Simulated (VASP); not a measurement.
## Ta2PdSe6 (C2/m): band edges, masses and strain

The runs below take Ta2PdSe6 at its given cell and follow the band edges through several levels. The start is a computed cell from the Materials Project.

Method: LDA; plane waves and PAW (Ta_pv, Pd, Se), in the first sound run; inputs show where later runs differ, in VASP 6.6.1.

Report form: the programs' logs are mostly left out.

### Step 1. The starting structure

Symmetry: C2/m, No. 12, monoclinic system. The conventional cell has a = 13.138 Å, b = 3.400 Å, c = 10.751 Å, α = 90.00°, β = 118.28°, γ = 90.00°. Ta has 7 Se at 2.61 to 2.75 Å nearest. Nearest to Pd lie 4 Se at 2.46 Å. Nearest to Se lie 1 Pd at 2.46 Å and 2 Ta at 2.61 Å. Se has 3 Ta at 2.63 to 2.75 Å nearest. Se has 1 Pd at 2.46 Å and 2 Ta at 2.62 Å nearest. Farther neighbours and most contacts between anions are not listed.

Coordinates:

```cif
data_structure
_symmetry_space_group_name_H-M 'C2/m'
_symmetry_Int_Tables_number 12
_cell_length_a 13.1379
_cell_length_b 3.3997
_cell_length_c 10.7514
_cell_angle_alpha 90.000
_cell_angle_beta 118.283
_cell_angle_gamma 90.000
_cell_volume 422.88
loop_
_atom_site_label
_atom_site_type_symbol
_atom_site_symmetry_multiplicity
_atom_site_Wyckoff_symbol
_atom_site_fract_x
_atom_site_fract_y
_atom_site_fract_z
_atom_site_occupancy
Ta1 Ta 4 i 0.68082 0.00000 0.29187 1
Pd1 Pd 2 a 0.00000 0.00000 0.00000 1
Se1 Se 4 i 0.71286 0.50000 0.12950 1
Se2 Se 4 i 0.16291 0.50000 0.53653 1
Se3 Se 4 i 0.01294 0.00000 0.23630 1
```

### Step 2. Relaxation of the atoms

The cell is kept as given; the atoms are relaxed first, so that no residual force shifts the band edges.

The input, INCAR:

```
SYSTEM = Ta2PdSe6
PREC = Accurate
ENCUT = 400
EDIFF = 1E-06
NELM = 100
ISMEAR = 0
SIGMA = 0.02
LREAL = .FALSE.
ALGO = Normal
GGA = CA
NBANDS = 43
LORBIT = 11
LWAVE = .FALSE.
LCHARG = .FALSE.
KPAR = 8
IBRION = 2
NSW = 40
ISIF = 2
EDIFFG = -0.005
```

The input, POSCAR:

```
Ta2PdSe6
1.0
    6.5689680000     -1.6998340000      0.0000000000
    6.5689680000      1.6998340000      0.0000000000
   -5.0943160000      0.0000000000      9.4678490000
Ta Pd Se
2 1 6
Direct
    0.6808220000      0.6808220000      0.2918740000
    0.3191780000      0.3191780000      0.7081260000
    0.0000000000      0.0000000000      0.0000000000
    0.2128580000      0.2128580000      0.1295010000
    0.7871420000      0.7871420000      0.8704990000
    0.6629060000      0.6629060000      0.5365250000
    0.0129370000      0.0129370000      0.2363030000
    0.9870630000      0.9870630000      0.7636970000
    0.3370940000      0.3370940000      0.4634750000
```

The input, KPOINTS:

```
Automatic mesh
0
Gamma
8 8 4
0 0 0
```

PAW data sets: Ta_pv, Pd and Se (LDA family, release 64).

On the command line:

```bash
$ mpirun -np 8 vasp_std
```

It took 7.4 min on 8 MPI ranks of Intel Xeon 6975P-C (Granite Rapids), shared host; peak memory 5.3 GiB.

The run keeps the 4 symmetry operations of its start, so it cannot find a distortion of lower symmetry.

The steps of the relaxation:

```csv
step,energy less that of the first step (eV),largest force (eV/Å)
1,0.0000,0.3168
2,-0.0199,0.2102
3,-0.0216,0.1844
4,-0.0255,0.0790
5,-0.0261,0.0893
6,-0.0275,0.0674
7,-0.0285,0.0703
8,-0.0293,0.0410
9,-0.0293,0.0506
10,-0.0299,0.0392
11,-0.0301,0.0293
12,-0.0303,0.0176
13,-0.0304,0.0178
14,-0.0305,0.0125
15,-0.0305,0.0115
16,-0.0305,0.0027
```

The atoms that moved most (Å):

```csv
atom,dx,dy,dz,length
Se6,0.054,0.000,0.015,0.056
Se9,-0.054,0.000,-0.015,0.056
Ta1,-0.033,0.000,-0.022,0.040
Ta2,0.033,0.000,0.022,0.040
Se5,0.028,0.000,-0.012,0.031
Se4,-0.028,0.000,0.012,0.031
Se7,-0.014,0.000,-0.018,0.023
Se8,0.014,0.000,0.018,0.023
```

The relaxed structure:

```cif
data_structure
_symmetry_space_group_name_H-M 'P 1'
_symmetry_Int_Tables_number 1
_cell_length_a 6.7853
_cell_length_b 6.7853
_cell_length_c 10.7514
_cell_angle_alpha 117.305
_cell_angle_beta 117.305
_cell_angle_gamma 29.016
_cell_volume 211.44
loop_
_atom_site_label
_atom_site_type_symbol
_atom_site_fract_x
_atom_site_fract_y
_atom_site_fract_z
_atom_site_occupancy
Ta1 Ta 0.67739 0.67739 0.28956 1
Ta2 Ta 0.32261 0.32261 0.71044 1
Pd3 Pd 0.00000 0.00000 0.00000 1
Se4 Se 0.21122 0.21122 0.13078 1
Se5 Se 0.78878 0.78878 0.86922 1
Se6 Se 0.66761 0.66761 0.53811 1
Se7 Se 0.01110 0.01110 0.23436 1
Se8 Se 0.98890 0.98890 0.76564 1
Se9 Se 0.33239 0.33239 0.46189 1
```

This step gave:

```
SCF cycles              : 95
electrons               : 68
bands                   : 43
irreducible k-points    : 78
symmetry operations     : 4
free energy (TOTEN)     : -63.1904 eV
energy at zero smearing : -63.1901 eV
Fermi energy            : 3.676 eV
pressure                : -3.459 GPa
metallic                : yes
```

The relaxation ends 3.4 meV an atom lower, with a largest force of 0.0027 eV/Å.

### Step 3. Bands on a dense mesh

A dense even mesh and a path are solved together, since either alone can miss a band edge.

INCAR, as its differences from that of step 2:

```diff
@@ -10,3 +10,3 @@
 GGA = CA
-NBANDS = 43
+NBANDS = 56
 LORBIT = 11
@@ -15,5 +15,2 @@
 KPAR = 8
-IBRION = 2
-NSW = 40
 ISIF = 2
-EDIFFG = -0.005
```

The input, POSCAR:

```
Ta2PdSe6
1.0
    6.5689680000     -1.6998340000      0.0000000000
    6.5689680000      1.6998340000      0.0000000000
   -5.0943160000      0.0000000000      9.4678490000
Ta Pd Se
2 1 6
Direct
    0.6773901196      0.6773901196      0.2895620283
    0.3226098804      0.3226098804      0.7104379717
    0.0000000000      0.0000000000      0.0000000000
    0.2112206589      0.2112206589      0.1307840231
    0.7887793411      0.7887793411      0.8692159769
    0.6676103896      0.6676103896      0.5381138066
    0.0111043825      0.0111043825      0.2343583461
    0.9888956175      0.9888956175      0.7656416539
    0.3323896104      0.3323896104      0.4618861934
```

The input, KPOINTS:

```
Automatic mesh
0
Gamma
12 12 4
0 0 0
```

The input, KPOINTS_OPT:

```
Line mode
24
Line-mode
Reciprocal
  0.00000000   0.00000000   0.50000000 X
  0.00000000   0.00000000   0.00000000 GAMMA

  0.00000000   0.00000000   0.00000000 GAMMA
  0.00000000  -0.50000000   0.00000000 Y

  0.00000000  -0.50000000   0.50000000 L
  0.00000000   0.00000000   0.00000000 GAMMA

  0.00000000   0.00000000   0.00000000 GAMMA
  0.50000000   0.50000000  -0.50000000 Z

  0.50000000   0.50000000   0.00000000 N
  0.00000000   0.00000000   0.00000000 GAMMA

  0.00000000   0.00000000   0.00000000 GAMMA
  0.50000000   0.00000000  -0.50000000 M

  0.50000000   0.00000000   0.00000000 R
  0.00000000   0.00000000   0.00000000 GAMMA
```

On the command line:

```bash
$ mpirun -np 8 vasp_std
```

Elapsed: 4.8 min, on 8 MPI ranks; peak memory 13 GiB.

This step gave:

| Property | Result |
| --- | --- |
| SCF cycles | 15 |
| bands | 56 |
| irreducible k-points | 164 |
| free energy (TOTEN) | -63.1852 eV |
| energy at zero smearing | -63.1849 eV |
| Fermi energy | 3.668 eV |
| pressure | -3.345 GPa |

Electronic bands along the path, in eV, zero at the Fermi level; # counts the bands kept:

```csv
point,#19,#20,#21,#22,#23,#24,#25,#26
X,-0.82,-0.68,-0.68,0.41,0.41,0.72,1.09,2.10
0.48 of the way,-1.01,-0.77,-0.27,0.15,0.62,0.96,1.24,2.17
Γ,-1.06,-0.65,-0.01,0.01,0.44,1.35,1.69,1.85
0.48 of the way,-1.35,-1.26,-0.86,-0.16,0.98,1.67,1.72,2.03
Y,-1.25,-1.21,-0.93,-0.66,-0.04,1.22,1.67,2.72
jump to L,-1.27,-1.21,-0.84,-0.63,0.02,1.24,1.70,2.76
0.48 of the way,-1.38,-1.34,-0.93,-0.18,1.08,1.67,1.78,1.87
Γ,-1.06,-0.65,-0.01,0.01,0.44,1.35,1.69,1.85
0.48 of the way,-1.33,-0.83,-0.06,-0.02,0.41,1.04,1.65,1.99
Z,-1.31,-1.11,-0.05,0.09,0.38,0.67,1.80,1.85
jump to N,-1.16,-0.85,-0.65,0.38,0.40,0.64,1.17,1.88
0.52 of the way,-1.13,-0.80,-0.29,0.02,0.57,0.91,1.23,2.05
Γ,-1.06,-0.65,-0.01,0.01,0.44,1.35,1.69,1.85
0.52 of the way,-1.38,-1.34,-0.93,-0.18,1.08,1.67,1.78,1.87
M,-1.27,-1.21,-0.84,-0.63,0.02,1.24,1.70,2.76
jump to R,-1.25,-1.21,-0.93,-0.66,-0.04,1.22,1.67,2.72
0.52 of the way,-1.35,-1.26,-0.86,-0.16,0.98,1.67,1.72,2.03
Γ,-1.06,-0.65,-0.01,0.01,0.44,1.35,1.69,1.85
```

Of the projections kept (Ta, Pd, Se), the largest for each band there; the rest of the weight can lie on other orbitals:

| point | #19 | #20 | #21 | #22 | #23 | #24 | #25 | #26 |
| --- | --- | --- | --- | --- | --- | --- | --- | --- |
| X | Se 0.57 | Se 0.90 | Se 0.36 | Ta 0.68 | Ta 0.42 | Se 0.86 | Se 0.56 | Ta 0.66 |
| Γ | Se 0.65 | Se 0.76 | Ta 0.74 | Se 0.65 | Se 0.90 | Se 0.53 | Se 0.44 | Ta 0.58 |
| Y | Se 0.83 | Se 0.72 | Se 0.77 | Pd 0.78 | Ta 0.78 | Ta 0.53 | Se 0.43 | Ta 0.84 |
| L | Se 0.83 | Se 0.46 | Se 0.77 | Pd 0.76 | Ta 0.73 | Ta 0.63 | Se 0.49 | Ta 0.88 |
| Γ | Se 0.65 | Se 0.76 | Ta 0.74 | Se 0.65 | Se 0.90 | Se 0.53 | Se 0.44 | Ta 0.58 |
| Z | Ta 0.36 | Se 0.73 | Se 0.64 | Ta 0.52 | Se 0.87 | Ta 0.58 | Ta 0.65 | Se 0.47 |

At -3.3 GPa the cell is away from the equilibrium volume of this level: left free, it would shrink.

### Step 4. Bands with spin-orbit coupling

This step: LDA, spin-orbit coupling; plane waves and PAW (Ta_pv, Pd, Se) (VASP 6.6.1).

Spin-orbit coupling can split and shift the band edges, more so for heavy elements, so the bands are solved again with spinors.

INCAR, as its differences from that of step 3:

```diff
@@ -10,3 +10,9 @@
 GGA = CA
-NBANDS = 56
+LNONCOLLINEAR = .TRUE.
+MAGMOM = 0 0 0 0 0 0 0 0 0 0 0 0 0 0 0 0 0 0 0 0 0 0 0 0 0 0 0
+NBANDS = 86
+GGA_COMPAT = .FALSE.
+LASPH = .TRUE.
+LSORBIT = .TRUE.
+LMAXMIX = 4
 LORBIT = 11
```

POSCAR is that of step 3.

The input, KPOINTS:

```
Automatic mesh
0
Gamma
8 8 4
0 0 0
```

KPOINTS_OPT, as its differences from that of step 3:

```diff
@@ -1,3 +1,3 @@
 Line mode
-24
+16
 Line-mode
```

On the command line:

```bash
$ mpirun -np 8 vasp_ncl
```

Run time: 13 min. Hardware: 8 MPI ranks; peak memory 20 GiB.

Numbers from this step:

| Property | Result |
| --- | --- |
| SCF cycles | 16 |
| bands | 86 |
| irreducible k-points | 78 |
| free energy (TOTEN) | -64.7753 eV |
| energy at zero smearing | -64.7750 eV |
| Fermi energy | 3.690 eV |
| pressure | -3.417 GPa |

The spin moment in the PAW sphere vanishes on all atoms.

On-site spin-orbit energy by atom:

```csv
atom,on-site spin-orbit energy (eV)
Ta1,-1.39
Ta2,-1.39
Pd3,-0.07
Se4,-0.05
Se5,-0.05
Se6,-0.05
Se7,-0.05
Se8,-0.05
Se9,-0.05
```

The electronic bands at the labelled points (eV, zero at the Fermi level; # counts the bands kept):

```
          point    #41    #42    #43    #44    #45    #46   #47   #48
              X  -0.64  -0.64   0.38   0.38   0.40   0.40  0.70  0.70
0.47 of the way  -0.29  -0.29   0.15   0.15   0.60   0.60  0.93  0.93
              Γ  -0.06  -0.06   0.04   0.04   0.42   0.42  1.35  1.35
0.47 of the way  -0.87  -0.87  -0.16  -0.16   0.94   0.94  1.61  1.61
              Y  -0.92  -0.92  -0.64  -0.64  -0.04  -0.04  1.20  1.20
      jump to L  -0.84  -0.84  -0.62  -0.62   0.02   0.02  1.22  1.22
0.47 of the way  -0.97  -0.97  -0.19  -0.19   1.06   1.06  1.63  1.63
              Γ  -0.06  -0.06   0.04   0.04   0.42   0.42  1.35  1.35
0.47 of the way  -0.10  -0.10   0.01   0.01   0.39   0.39  1.05  1.05
              Z  -0.09  -0.09   0.11   0.11   0.35   0.35  0.68  0.68
      jump to N  -0.65  -0.65   0.35   0.35   0.36   0.36  0.64  0.64
0.53 of the way  -0.29  -0.29   0.00   0.00   0.55   0.55  0.91  0.91
              Γ  -0.06  -0.06   0.04   0.04   0.42   0.42  1.35  1.35
0.47 of the way  -0.90  -0.90  -0.16  -0.16   0.98   0.98  1.55  1.55
              M  -0.84  -0.84  -0.62  -0.62   0.02   0.02  1.22  1.22
      jump to R  -0.92  -0.92  -0.64  -0.64  -0.04  -0.04  1.20  1.20
0.53 of the way  -0.87  -0.87  -0.16  -0.16   0.94   0.94  1.61  1.61
              Γ  -0.06  -0.06   0.04   0.04   0.42   0.42  1.35  1.35
```

Of the projections kept (Ta, Pd, Se), the largest for each band there; the rest of the weight can lie on other orbitals:

| point | #41 | #42 | #43 | #44 | #45 | #46 | #47 | #48 |
| --- | --- | --- | --- | --- | --- | --- | --- | --- |
| X | Se 0.86 | Se 0.86 | Ta 0.41 | Ta 0.41 | Ta 0.67 | Ta 0.67 | Se 0.82 | Se 0.82 |
| Γ | Ta 0.46 | Ta 0.46 | Se 0.48 | Se 0.48 | Se 0.88 | Se 0.88 | Se 0.54 | Se 0.54 |
| Y | Se 0.77 | Se 0.77 | Pd 0.79 | Pd 0.79 | Ta 0.77 | Ta 0.77 | Ta 0.53 | Ta 0.53 |
| L | Se 0.77 | Se 0.77 | Pd 0.77 | Pd 0.77 | Ta 0.72 | Ta 0.72 | Ta 0.63 | Ta 0.63 |
| Γ | Ta 0.46 | Ta 0.46 | Se 0.48 | Se 0.48 | Se 0.88 | Se 0.88 | Se 0.54 | Se 0.54 |
| Z | Se 0.58 | Se 0.58 | Ta 0.43 | Ta 0.43 | Se 0.84 | Se 0.84 | Ta 0.53 | Ta 0.53 |

### Step 5. Summary of results

```
gap, LDA                     : none
gap with spin-orbit coupling : none
```

In words: At this level the bands overlap or touch. Masses were not obtained, since there is no gap at this level. The strain response was not obtained, since there is no gap at this level.

[Lines on the potential files, build, host, timing and source positions are cut from VASP's logs without a mark.]

[Logs are printed without paths, hosts, clocks, repeated set-up lines and the standing remarks that a program may print on its own settings, such as how far it seeks lower states.]

[Hosts, paths, dates, database ids (printed as entryN), source tags and the programs' standing remarks are cut or masked in the printed files.]

[In band tables of VASP the shares of atoms and orbitals are scaled to a sum of 1 inside the atoms' spheres.]

[Gaps and slopes under strain along one axis are those of the sampled path and mesh points; where strain splits equal valleys, another of them can be the edge.]
